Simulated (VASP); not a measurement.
# YAu (Pm-3m) in VASP: single point with r2SCAN

Aim: the single point of YAu with r2SCAN.

All numbers are computed with VASP 6.6.1; they aren't measurements. Logs are shortened: lines on timing, memory, paths and dates and some standing lists are left out, and cuts for length are marked.

**1. Starting point**

The structure is cubic, space group Pm-3m (No. 221). The conventional cell has a = 3.585 Å, b = 3.585 Å, c = 3.585 Å, α = 90.00°, β = 90.00°, γ = 90.00°. Y (site symmetry m-3m) has 8 Au at 3.10 Å as nearest neighbours. Au (site symmetry m-3m) is surrounded by 8 Y at 3.10 Å.

**2. Single point, r2SCAN**

Input file POSCAR:

```
YAu
1.0
    3.5849545831      0.0000000000      0.0000000000
    0.0000000000      3.5849545831      0.0000000000
    0.0000000000      0.0000000000      3.5849545831
Y Au
1 1
Direct
    0.5000000000      0.5000000000      0.5000000000
    0.0000000000      0.0000000000      0.0000000000
```

Input file INCAR.step1:

```
SYSTEM = YAu
PREC     = Accurate       ! precision mode
ENCUT    = 520            ! plane-wave cutoff, eV
ISMEAR   = 0              ! smearing method
SIGMA    = 0.1            ! smearing width, eV
LREAL    = .FALSE.        ! projectors in reciprocal space
LASPH    = .TRUE.         ! aspherical terms in the spheres
NELM     = 100            ! most SCF steps
NBANDS   = 18             ! bands
GGA      = PE             ! functional
ALGO     = Normal         ! electronic algorithm
EDIFF    = 1E-4           ! SCF threshold, eV
LWAVE    = .TRUE.         ! write WAVECAR
LCHARG   = .FALSE.        ! write CHGCAR
```

Input file INCAR.step2:

```
SYSTEM = YAu
PREC     = Accurate       ! precision mode
ENCUT    = 520            ! plane-wave cutoff, eV
EDIFF    = 1E-7           ! SCF threshold, eV
ISMEAR   = 0              ! smearing method
SIGMA    = 0.1            ! smearing width, eV
LREAL    = .FALSE.        ! projectors in reciprocal space
LASPH    = .TRUE.         ! aspherical terms in the spheres
NELM     = 100            ! most SCF steps
ALGO     = Normal         ! electronic algorithm
ISIF     = 2              ! what is computed and relaxed
LWAVE    = .FALSE.        ! write WAVECAR
LCHARG   = .FALSE.        ! write CHGCAR
METAGGA  = R2SCAN         ! meta-GGA
LMIXTAU  = .TRUE.       
NBANDS   = 18             ! bands
ISTART   = 1
```

Input file KPOINTS:

```
regular mesh
0
G
  12 12 12
  0 0 0
```

Potentials or basis: VASP PAW PBE potentials, release 64 (Y_sv, Au).

Started as:

```console
> cat potpaw_PBE.64/Y_sv/POTCAR potpaw_PBE.64/Au/POTCAR > POTCAR
> cp INCAR.step1 INCAR
> mpirun -np 1 vasp_std > vasp.out
> cp INCAR.step2 INCAR
> mpirun -np 1 vasp_std > vasp.out
```

OUTCAR:

```text
SYSTEM = YAu
   PREC = Accurate
   ENCUT = 520
   EDIFF = 1E-7
   ISMEAR = 0
   LREAL = .FALSE.
   LASPH = .TRUE.
   NELM = 100
   ISIF = 2
   METAGGA = R2SCAN
   ISTART = 1

 ion  position               nearest neighbor table
   1  0.500  0.500  0.500-   2 3.10   2 3.10   2 3.10   2 3.10   2 3.10   2 3.10   2 3.10   2 3.10

   2  0.000  0.000  0.000-   1 3.10   1 3.10   1 3.10   1 3.10   1 3.10   1 3.10   1 3.10   1 3.10

  LATTYP: Found a simple cubic cell.
 ALAT       =     3.5849545831

  Lattice vectors:

 A1 = (   3.5849545831,   0.0000000000,   0.0000000000)
 A2 = (   0.0000000000,   3.5849545831,   0.0000000000)
 A3 = (   0.0000000000,   0.0000000000,   3.5849545831)

Analysis of symmetry for initial positions (statically):
=====================================================================
 Subroutine PRICEL returns:
 Original cell was already a primitive cell.

 Routine SETGRP: Setting up the symmetry group for a
 simple cubic supercell.

 Subroutine GETGRP returns: Found 48 space group operations
 (whereof 48 operations were pure point group operations)
 out of a pool of 48 trial point group operations.

The static configuration has the point symmetry O_h .

Analysis of symmetry for dynamics (positions and initial velocities):
=====================================================================
 Subroutine PRICEL returns:
 Original cell was already a primitive cell.

 Routine SETGRP: Setting up the symmetry group for a
 simple cubic supercell.

 Subroutine GETGRP returns: Found 48 space group operations
 (whereof 48 operations were pure point group operations)
 out of a pool of 48 trial point group operations.

The dynamic configuration has the point symmetry O_h .

 Subroutine INISYM returns: Found 48 space group operations
 (whereof 48 operations are pure point group operations),
 and found     1 'primitive' translations

----------------------------------------------------------------------------------------

                                     Primitive cell

  volume of cell :      46.0735

  direct lattice vectors                    reciprocal lattice vectors
     3.584954583  0.000000000  0.000000000     0.278943562  0.000000000  0.000000000
     0.000000000  3.584954583  0.000000000     0.000000000  0.278943562  0.000000000
     0.000000000  0.000000000  3.584954583     0.000000000  0.000000000  0.278943562

  length of vectors
     3.584954583  3.584954583  3.584954583     0.278943562  0.278943562  0.278943562

  position of ions in fractional coordinates (direct lattice)
     0.500000000  0.500000000  0.500000000
     0.000000000  0.000000000  0.000000000

  ion indices of the primitive-cell ions
   primitive index   ion index
                 1           1
                 2           2

----------------------------------------------------------------------------------------

 KPOINTS: regular mesh

Automatic generation of k-mesh.
 Grid dimensions read from file:
 generate k-points for:   12   12   12

 Generating k-lattice:

  Cartesian coordinates                     Fractional coordinates (reciprocal lattice)
     0.023245297  0.000000000  0.000000000     0.083333333  0.000000000  0.000000000
     0.000000000  0.023245297  0.000000000     0.000000000  0.083333333  0.000000000
     0.000000000  0.000000000  0.023245297     0.000000000  0.000000000  0.083333333

  Length of vectors
     0.023245297  0.023245297  0.023245297

  Shift w.r.t. Gamma in fractional coordinates (k-lattice)
     0.000000000  0.000000000  0.000000000

 Subroutine IBZKPT returns following result:
 ===========================================

 Found     84 irreducible k-points:

 Following reciprocal coordinates:
            Coordinates               Weight
  0.000000  0.000000  0.000000      1.000000
  0.083333  0.000000  0.000000      6.000000
  0.166667  0.000000  0.000000      6.000000
  0.250000  0.000000  0.000000      6.000000
  0.333333  0.000000  0.000000      6.000000
  0.416667  0.000000  0.000000      6.000000
[... 16 lines left out ...]
  0.333333  0.333333  0.000000     12.000000
  0.416667  0.333333  0.000000     24.000000
 [... further k-points ...]
   k-points           NKPTS =     84   k-points in BZ     NKDIM =     84   number of bands    NBANDS=     18
   number of dos      NEDOS =    301   number of ions     NIONS =      2
   total plane-waves  NPLWV =  21952
   dimension x,y,z NGX =    28 NGY =   28 NGZ =   28
   dimension x,y,z NGXF=    56 NGYF=   56 NGZF=   56
   ions per type =               1   1
   NGX,Y,Z   is equivalent  to a cutoff of  12.98, 12.98, 12.98 a.u.
   NGXF,Y,Z  is equivalent  to a cutoff of  25.97, 25.97, 25.97 a.u.
 SYSTEM =  YAu
   PREC   = accura    normal or accurate (medium, high low for compatibility)
   ISTART =      1    job   : 0-new  1-cont  2-samecut
   ICHARG =      0    charge: 1-file 2-atom 10-const
   ISPIN  =      1    spin polarized calculation?
   LNONCOLLINEAR =      F non collinear calculations
   LSORBIT =      F    spin-orbit coupling
   LASPH  =      T    aspherical Exc in radial PAW
   ENCUT  =  520.0 eV  38.22 Ry    6.18 a.u.   6.67  6.67  6.67*2*pi/ulx,y,z
   NELM   =    100;   NELMIN=  2; NELMDL=  0     # of ELM steps
   EDIFF  = 0.1E-06   stopping-criterion for ELM
   LREAL  =      F    real-space projection
   EDIFFG = 0.1E-05   stopping-criterion for IOM
   NSW    =      0    number of steps for IOM
   IBRION =     -1    ionic relax: 0-MD 1-quasi-New 2-CG
   NFREE  =      0    steps in history (QN), initial steepest desc. (CG)
   ISIF   =      2    stress and relaxation
   ISYM   =      2    0-nonsym 1-usesym 2-fastsym
   POTIM  = 0.5000    time-step for ionic-motion
   TEBEG  =    0.0;   TEEND  =   0.0 temperature during run
   PSTRESS=    0.0 pullay stress
   NELECT =      22.0000    total number of electrons
   NUPDOWN=      -1.0000    fix difference up-down
   EMIN   =  10.00;   EMAX   =-10.00  energy-range for DOS
   EFERMI =   0.00;   METHOD = LEGACY
   ISMEAR =     0;   SIGMA  =   0.10  broadening in eV -4-tet -1-fermi 0-gaus
   EFERMI_NEDOS =   21; number of points for ismear=-14 and -15
   IALGO  =     38    algorithm
   IMIX   =      4    mixing-type and parameters
     AMIX     =   0.40;   BMIX     =  1.00
     AMIX_MAG =   1.60;   BMIX_MAG =  1.00
  volume/ion in A,a.u.               =      23.04       155.46
  Fermi-wavevector in a.u.,A,eV,Ry     =   1.279574  2.418044 22.276949  1.637310
  Thomas-Fermi vector in A             =   2.412052
   LORBIT       =      0    0 simple, 1 ext, 2 COOP (PROOUT), +10 PAW based schemes
   METAGGA = R2SCAN    functional components
   LHFCALC =     F    Hartree Fock is set to
   AEXX    =    0.0000 exact exchange contribution
   IVDW    =     0    specifies the selected vdW correction
   LEPSILON=     F    determine dielectric tensor
   LRPA    =     F    only Hartree local field effects (RPA)
 non-spin polarized calculation
 Gauss-broadening in eV      SIGMA  =   0.10
  energy-cutoff  :      520.00
  volume of cell :       46.07
 maximum number of plane-waves:      1261
 NGX is ok and might be reduce to    28
   NGX = 13   NGY = 13   NGZ = 13

 number of electron      21.9999996 magnetization

 Free energy of the ion-electron system (eV)
  ---------------------------------------------------
  ext. energy  EPLUGINS =         0.00000000
  ---------------------------------------------------
  free energy    TOTEN  =       -72.77000353 eV

  energy without entropy =      -72.76763357  energy(sigma->0) =      -72.76881855

 E-fermi :   6.2167     XC(G=0): -11.7493

 val. band max:        6.1199479672   @ k =   0.3333   0.2500   0.2500
 cond. band min:       6.2605355387   @ k =   0.4167   0.4167   0.0833
 fundamental gap:      0.1405875715
 Fermi energy:         6.2167023404

 k-point     1 :       0.0000    0.0000    0.0000
  band No.  band energies     occupation
      1     -38.5266      2.00000
      2     -17.7132      2.00000
      3     -17.7132      2.00000
      4     -17.7132      2.00000
      5      -1.6802      2.00000
      6       0.2785      2.00000
[... 10 lines left out ...]
     17      11.9694      0.00000
     18      11.9694      0.00000

 k-point     2 :       0.0833    0.0000    0.0000
  band No.  band energies     occupation
      1     -38.5251      2.00000
      2     -17.7364      2.00000
      3     -17.7117      2.00000
      4     -17.7117      2.00000
      5      -1.5649      2.00000
      6       0.3039      2.00000
[... 10 lines left out ...]
     17      12.6962      0.00000
     18      12.6962      0.00000

 k-point     3 :       0.1667    0.0000    0.0000
  band No.  band energies     occupation
      1     -38.5207      2.00000
      2     -17.7993      2.00000
      3     -17.7076      2.00000
      4     -17.7076      2.00000
      5      -1.2317      2.00000
      6       0.3751      2.00000
[... 10 lines left out ...]
     17      13.8832      0.00000
     18      13.8832      0.00000

 k-point     4 :       0.2500    0.0000    0.0000
  band No.  band energies     occupation
      1     -38.5148      2.00000
      2     -17.8838      2.00000
      3     -17.7021      2.00000
      4     -17.7021      2.00000
      5      -0.7269      2.00000
      6       0.4770      2.00000
[... 10 lines left out ...]
     17      15.1916      0.00000
     18      15.1916      0.00000

 k-point     5 :       0.3333    0.0000    0.0000
  band No.  band energies     occupation
      1     -38.5088      2.00000
      2     -17.9668      2.00000
      3     -17.6965      2.00000
      4     -17.6965      2.00000
      5      -0.1678      2.00000
      6       0.5849      2.00000
[... 10 lines left out ...]
     17      16.5800      0.00000
     18      16.5800      0.00000

 k-point     6 :       0.4167    0.0000    0.0000
  band No.  band energies     occupation
      1     -38.5044      2.00000
      2     -18.0266      2.00000
      3     -17.6925      2.00000
      4     -17.6925      2.00000
      5       0.2352      2.00000
      6       0.6683      2.00000
[... 307 lines left out ...]
 k-point    21 :       0.4167    0.2500    0.0000
  band No.  band energies     occupation
      1     -38.4937      2.00000
      2     -17.9953      2.00000
      3     -17.8416      2.00000
      4     -17.6752      2.00000
      5       0.2222      2.00000
      6       0.6960      2.00000
[... 10 lines left out ...]
     17      14.1764      0.00000
     18      16.0839      0.00000

 k-point    22 :       0.5000    0.2500    0.0000
  band No.  band energies     occupation
      1     -38.4922      2.00000
      2     -18.0155      2.00000
      3     -17.8388      2.00000
      4     -17.6732      2.00000
      5       0.2730      2.00000
      6       0.6681      2.00000
[... 10 lines left out ...]
     17      14.6185      0.00000
     18      15.5586      0.00000

 k-point    23 :       0.3333    0.3333    0.0000
  band No.  band energies     occupation
      1     -38.4923      2.00000
      2     -17.9334      2.00000
      3     -17.9168      2.00000
      4     -17.6724      2.00000
      5       0.1205      2.00000
      6       0.6169      2.00000
[... 10 lines left out ...]
     17      13.4011      0.00000
     18      16.0056      0.00000

 k-point    24 :       0.4167    0.3333    0.0000
  band No.  band energies     occupation
      1     -38.4883      2.00000
      2     -17.9796      2.00000
      3     -17.9145      2.00000
      4     -17.6665      2.00000
      5       0.1432      2.00000
      6       0.5035      2.00000
[... 10 lines left out ...]
     17      13.6693      0.00000
     18      15.2870      0.00000

 [... further k-points ...]

------------------------ aborting loop because EDIFF is reached ----------------------------------------

  FORCE on cell =-STRESS in cart. coord.  units (eV):
  Direction    XX          YY          ZZ          XY          YZ          ZX
  --------------------------------------------------------------------------------------
  -------------------------------------------------------------------------------------
  Total       -0.0197022     -0.0197022     -0.0197022      0.0000000      0.0000000      0.0000000
  in kB       -0.6851307     -0.6851307     -0.6851307      0.0000000      0.0000000      0.0000000
  external PRESSURE =      -0.6851307 kB  Pullay stress =       0.0000000 kB

 VOLUME and BASIS-vectors are now :
 -----------------------------------------------------------------------------
  energy-cutoff  :      520.00
  volume of cell :       46.07
      direct lattice vectors                 reciprocal lattice vectors
     3.584954583  0.000000000  0.000000000     0.278943562  0.000000000  0.000000000
     0.000000000  3.584954583  0.000000000     0.000000000  0.278943562  0.000000000
     0.000000000  0.000000000  3.584954583     0.000000000  0.000000000  0.278943562

 POSITION                                       TOTAL-FORCE (eV/Angst)
 -----------------------------------------------------------------------------------
      1.79248      1.79248      1.79248         0.000000      0.000000      0.000000
      0.00000      0.00000      0.00000         0.000000      0.000000      0.000000
 -----------------------------------------------------------------------------------
    total drift:                                0.000000      0.000000      0.000000

  FREE ENERGIE OF THE ION-ELECTRON SYSTEM (eV)
  ---------------------------------------------------
  free  energy   TOTEN  =       -72.7700035328 eV

  energy  without entropy=      -72.7676335675  energy(sigma->0) =      -72.76881855
```

Wall time 6 min (1 thread of AMD EPYC 7R43 (Zen 3), shared host); peak memory 0.2 GiB.

Results:

```yaml
Free_energy: -72.7700 eV
Pressure: -0.1 GPa
Band_gap_on_the_k_mesh: none (metal or under the smearing width)
```

Levels at points of the mesh, in eV from the Fermi level:
```
           k point  band 8  band 9  band 10  band 11  band 12  band 13  band 14  band 15
(0.00, 0.00, 0.00)   -4.70   -4.70    -4.70     1.10     1.10     4.61     4.61     4.61
(0.50, 0.00, 0.00)   -4.89   -4.54    -3.36    -3.23     0.24     1.47     1.47     4.10
(0.50, 0.50, 0.00)   -5.25   -3.99    -2.97     0.05     0.05     1.63     3.87     3.87
(0.50, 0.50, 0.50)   -3.96   -3.96    -1.85    -1.85    -1.85    -0.17     5.57     5.57
```

Caveat: the PAW data sets were made with another functional, which shifts forces and pressure a little.
